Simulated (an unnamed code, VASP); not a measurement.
**YSb in two plane-wave programs**

Aim: how closely do two programs agree when they are given the same cell, functional and k mesh?

Method: plane waves, with VASP 6.6.1 beside it; relaxation of cell and atoms at r2SCAN with rVV10, in the unnamed code.

**1. Set-up**

The structure is cubic, space group Fm-3m (No. 225). The conventional cell has a = 6.165 Å, b = 6.165 Å, c = 6.165 Å, α = 90.00°, β = 90.00°, γ = 90.00°. Nearest to Sb lie 6 Y at 3.08 Å. Nearest to Y lie 6 Sb at 3.08 Å. Farther neighbours are not listed.

**2. The unnamed code: relaxation of cell and atoms, r2SCAN with rVV10**

The unnamed code runs on its default PAW (the set named soft_2) files.

The relaxed volume is the usual yardstick between codes: its relative difference is about their pressure difference at one cell divided by the bulk modulus.

The input, input.yaml:

```yaml
crystal:
  lattice:
    - [0.0, 3.08225, 3.08225]
    - [3.08225, 0.0, 3.08225]
    - [3.08225, 3.08225, 0.0]
  atoms:
    - { symbol: Sb, position: [0.0, 0.0, 0.0] }
    - { symbol: "Y", position: [0.5, 0.5, 0.5] }
hamiltonian:
  xc: r2scan
  pseudopotentials: { kind: paw }
  dispersion: rvv10
kpoints:
  mp_grid: { grid: [8, 8, 8] }
scf:
  occupations: { method: methfessel_paxton, width: 0.1 }
relax:
  f_tol: 0.01
  max_steps: 60
  cell: { stress_tol: 0.05 }
output:
  forces: true
  stress: true
```

The run is started by

```bash
$ dft run input.yaml --threads 4 --pin off --max-ram 9216MiB --backend cpu --events-out ev --progress --plain --runs-dir out
```

Numbers of over 12 decimals in the logs are rounded to 6 here.

What it wrote:

```text
Engine: dft, aarch64-unknown-linux-gnu
Pseudopotentials: kind: paw
Pseudopotential: Sb, paw, valence charge 15, recommended cutoff 500 eV (meta_gga), Sb.paw
Pseudopotential: Y, paw, valence charge 11, recommended cutoff 500 eV (meta_gga), Y.paw
Functional definition: r2SCAN+rVV10
  parameter k0 = 0.174
  parameter k1 = 0.065
  parameter a1 = 4.9479
  exchange = r2scan_x(k0 = k0, k1 = k1, a1 = a1)
  correlation = r2scan_c + rvv10(11.95, 0.0093)
Crystal: 2 atoms, lattice volume = 58.564 Å³
Basis set: ecut = 500 eV, 1459 PW (Γ), exchange–correlation on 144×144×144 points (64 copies of the dense FFT grid, shifted against one another)
Bands: 17, of which v1, the nominal top of the filled ones, is band 13 counted from 1 (12 counted from 0)
Symmetry: 48 space group operations
Space group: Fm-3m (ITA 225), of the structure as read, at distance tolerance 3.9e-5 Å
k-points: 29 of 512
Non-local potential: Sb, projectors of the file, l = 0: 2, l = 1: 2, l = 2: 2, l = 3: 2
Non-local potential: Y, projectors of the file, l = 0: 3, l = 1: 2, l = 2: 2, l = 3: 1
PAW form: soft (Blöchl's): semilocal exchange-correlation on the pseudo side does not see the compensation charge
rVV10 density: all electrons in the spheres
PAW frozen core: Sb, regenerated for the run's functional (the file was generated under x = pbe(κ = 0.804, μ = 0.219515), c = pbe(β = 0.066725))
PAW frozen core: Y, regenerated for the run's functional (the file was generated under x = pbe(κ = 0.804, μ = 0.219515), c = pbe(β = 0.066725))
PAW one-centre angular grid: Sb, 590 points (default); XC on 160 Gauss nodes
PAW one-centre angular grid: Y, 590 points (default); XC on 160 Gauss nodes
Initial density: superposition of atomic densities (neutral atoms: chi_scale 0, normalization atom), corrected by the library's trained network
Initial wavefunctions: pseudopotential atomic-orbital guess
Functional: x = r2scan, c = r2scan + rvv10(b = 11.95, C = 0.0093); τ floored in thin density (d = 2e-4 eV/Å³)
SCF iter   1: F=—  HF=-10358.235684 eV  |F-HF|=—  |Δ(HF+E_count)|=         —  Δρ=6.43e-3  dr2=4.32e-2  dr2_τ=7.00e-3  ethr=1.77e-3  ⟨swp⟩=5.8  Hψ=2437  notcnv=0
preconditioner: auto → none  [insulator: Δε(μ)=0.478 eV  Ē_g=7.082 eV  σ=0.100 eV  W_gap=0.58  n_scr=14 (ndim 8)  ℏωp=13.7 eV  f_vac=0.000  D(μ)=0.53/eV (n_scr^D=0)  ε∞_Penn≈4.8]
SCF iter   2: F=—  HF=-10358.261394 eV  |F-HF|=—  |Δ(HF+E_count)|=   2.57e-2  S|Δr|=    0.00e0  Δρ=2.45e-3  dr2=1.82e-3  dr2_τ=1.20e-3  ethr=1.66e-4  ⟨swp⟩=2.0  Hψ=1035  notcnv=0  defer=1
SCF iter   3: F=—  HF=-10358.261785 eV  |F-HF|=—  |Δ(HF+E_count)|=   3.91e-4  S|Δr|=    0.00e0  Δρ=1.41e-3  dr2=5.09e-4  dr2_τ=2.48e-5  ethr=6.99e-6  ⟨swp⟩=2.0  Hψ=835  notcnv=0  defer=1
SCF iter   4: F=—  HF=-10358.262065 eV  |F-HF|=—  |Δ(HF+E_count)|=   2.80e-4  S|Δr|=    0.00e0  Δρ=3.80e-4  dr2=5.25e-5  dr2_τ=2.89e-6  ethr=1.96e-6  ⟨swp⟩=2.0  Hψ=605  notcnv=0  defer=1
SCF iter   5: F=—  HF=-10358.262068 eV  |F-HF|=—  |Δ(HF+E_count)|=   2.73e-6  S|Δr|=    0.00e0  Δρ=5.83e-5  dr2=2.72e-6  dr2_τ=7.76e-8  ethr=2.02e-7  ⟨swp⟩=2.0  Hψ=826  notcnv=0  defer=1
SCF iter   6: F=—  HF=-10358.262068 eV  |F-HF|=—  |Δ(HF+E_count)|=   1.39e-7  S|Δr|=    0.00e0  Δρ=2.66e-5  dr2=5.36e-7  dr2_τ=1.22e-8  ethr=1.05e-8  ⟨swp⟩=2.8  Hψ=763  notcnv=0  defer=1
SCF iter   7: F=-10358.262068 eV  HF=-10358.262068 eV  |F-HF|=1.47e-9  |Δ(HF+E_count)|=   6.66e-9  S|Δr|=    0.00e0  Δρ=3.54e-6  dr2=1.02e-8  dr2_τ=1.35e-10  ethr=3.85e-10  ⟨swp⟩=3.0  Hψ=1813  notcnv=0
SCF 1 converged in 7 iterations: F = -10358.262068 eV  dr2 = 1.02e-8
  greatest PAW one-centre occupation: 0.996 electrons in one spin orbital (limit 2), on the Y atom at site 1 (counted from 0), in its partial waves of l = 0
relax step   1: F+E_penalty+E_count = -10358.26206780 eV  Δ(F+E_penalty+E_count) = +0.000e0 eV  max|allowed force component| = 1.952e-29 eV/Å  Δτ_max = 0.0000 Å  P = +0.599 GPa  Ω = 58.564 Å³  (7 SCF iters, dr2 threshold 1.00e-7 eV, accepted)
[...]
relax step   2: F+E_penalty+E_count = -10358.26216230 eV  Δ(F+E_penalty+E_count) = -9.451e-5 eV  max|allowed force component| = 1.152e-29 eV/Å  Δτ_max = 0.0000 Å  P = -0.503 GPa  Ω = 59.571 Å³  energy of the carried Pulay correction = -1.553e-4 eV  (5 SCF iters, dr2 threshold 2.00e-7 eV, accepted)
[...]
relax step   3: F+E_penalty+E_count = -10358.26297735 eV  Δ(F+E_penalty+E_count) = -8.150e-4 eV  max|allowed force component| = 5.193e-29 eV/Å  Δτ_max = 0.0000 Å  P = -0.008 GPa  Ω = 59.107 Å³  energy of the carried Pulay correction = -8.412e-5 eV  (4 SCF iters, dr2 threshold 2.00e-7 eV, accepted)
[...]
relax step   4: F+E_penalty+E_count = -10358.26305668 eV  Δ(F+E_penalty+E_count) = -7.933e-5 eV  max|allowed force component| = 5.732e-29 eV/Å  Δτ_max = 0.0000 Å  P = -0.007 GPa  Ω = 59.107 Å³  stress off target by 7.05e-3 GPa  SCF on the basis re-selected at this cell (its energy is not comparable with the rows above)  (5 SCF iters)
basis re-selected at this cell: Δ(F+E_penalty+E_count) = -7.933e-5 eV, ΔP = +0.001 GPa vs the last step (what re-selecting the basis moved, of the pressure what is left beyond the Pulay correction that the steps carried, after the strain that the cell walked since its last selection, with what the two solves' SCF thresholds leave and, on support functions, any second-order correction that the steps lacked; it is no m [...]
SCF converged after 5 iterations
Stability not checked: this state was not tested for a lower state beside it, because cold or Methfessel-Paxton smearing, or corrected tetrahedra, fill the levels in a way that the test cannot read (fill_not_monotonic; see scf.lower_state_search)
Free energy (F): -10358.263057 eV
Harris-Foulkes:  -10358.263057 eV  (|F-HF|=0.00e0)
Internal energy: -10358.262496 eV  (E = F + TS)
E sigma→0 (E₀):  -10358.262916 eV
Entropy (-TS):   -0.000561 eV (-0.280 meV/atom)
Fermi energy:    9.968694 eV
Step filling:    the computed levels leave a gap of 0.0000 eV = 0.0 smearing widths at the electron count; against every level under it full and every level over it empty, smearing changes F+E_penalty+E_count by -0.683 meV and its σ→0 estimate by -0.543 meV
--- Per-component energies (eV) ---
  E_band       = -288.204231
  E_kinetic    = 512.274714
  E_local      = -2212.757965  (includes V_loc(G=0)·N_el)
  E_nonlocal   = 413.508131
  E_hartree    = 932.637411
  E_xc         = -293.223747
  E_vxc        = -325.725151  (∫ρ·V_xc dr)
  E_paw        = -7445.235594  (= ΣΔE_a)
  E_vpaw       = -559.643969  (= ΣTr[D̂ρ^β])
  E_aug_tail   = 0.000002  (compensation charges beyond the density's cutoff)
  E_vtau       = 18.865226  (kinetic-family band-sum trace: ∫τ·v_τ [+ j·A + Jᵃ·Aᵃ] dr)
  E_ewald      = -2265.817532
  E_core_change = 0.352084  (= ΣΔE_core)
  E_smearing   = -0.000561  (= −TS)
  E_closure    = -0.000000  (closes the sum)
  Σ components = -10358.263057   (vs F -10358.263057, Δ=0.00e0)
--- Forces (eV/Å), atoms counted from 1 ---
  atom   1  Sb    -0.00000000     0.00000000    -0.00000000
  atom   2  Y      0.00000000    -0.00000000     0.00000000
  max |Σ_I F_I| component: 1.04e-28 eV/Å
--- Stress (GPa, compression-positive) ---
       -0.007049      -0.000000      -0.000000
       -0.000000      -0.007049      -0.000000
       -0.000000      -0.000000      -0.007049
  P = ⅓ Tr σ = -0.0070 GPa (-0.070 kbar)
--- Relaxed structure (3 steps of the walk, 3 accepted, 1 SCFs on fresh bases) ---
  F+E_penalty+E_count = -10358.26305668 eV   max|allowed force component| = 5.732e-29 eV/Å   (the final SCF, on the basis selected at the relaxed cell)
  cell:  # Å, volume = 59.1074 Å³
    - [0, 3.091747, 3.091747]
    - [3.091747, 0, 3.091747]
    - [3.091747, 3.091747, 0]
  atoms:
    - { symbol: Sb, position: [0, 0, 0] }
    - { symbol: Y, position: [0.500000, 0.500000, 0.500000] }
```

It took 7.6 s on 4 threads of Arm Neoverse V1, shared host; peak memory 0.6 GiB; 28 s of CPU time.

[end of part 1 of 2]

[Lines on the potential files, build, host, timing and source positions are cut from VASP's logs without a mark.]

[Logs are printed without paths, hosts, clocks, repeated set-up lines and the standing remarks that a program may print on its own settings, such as how far it seeks lower states.]

[Hosts, paths, dates, database ids (printed as entryN), source tags and the programs' standing remarks are cut or masked in the printed files.]
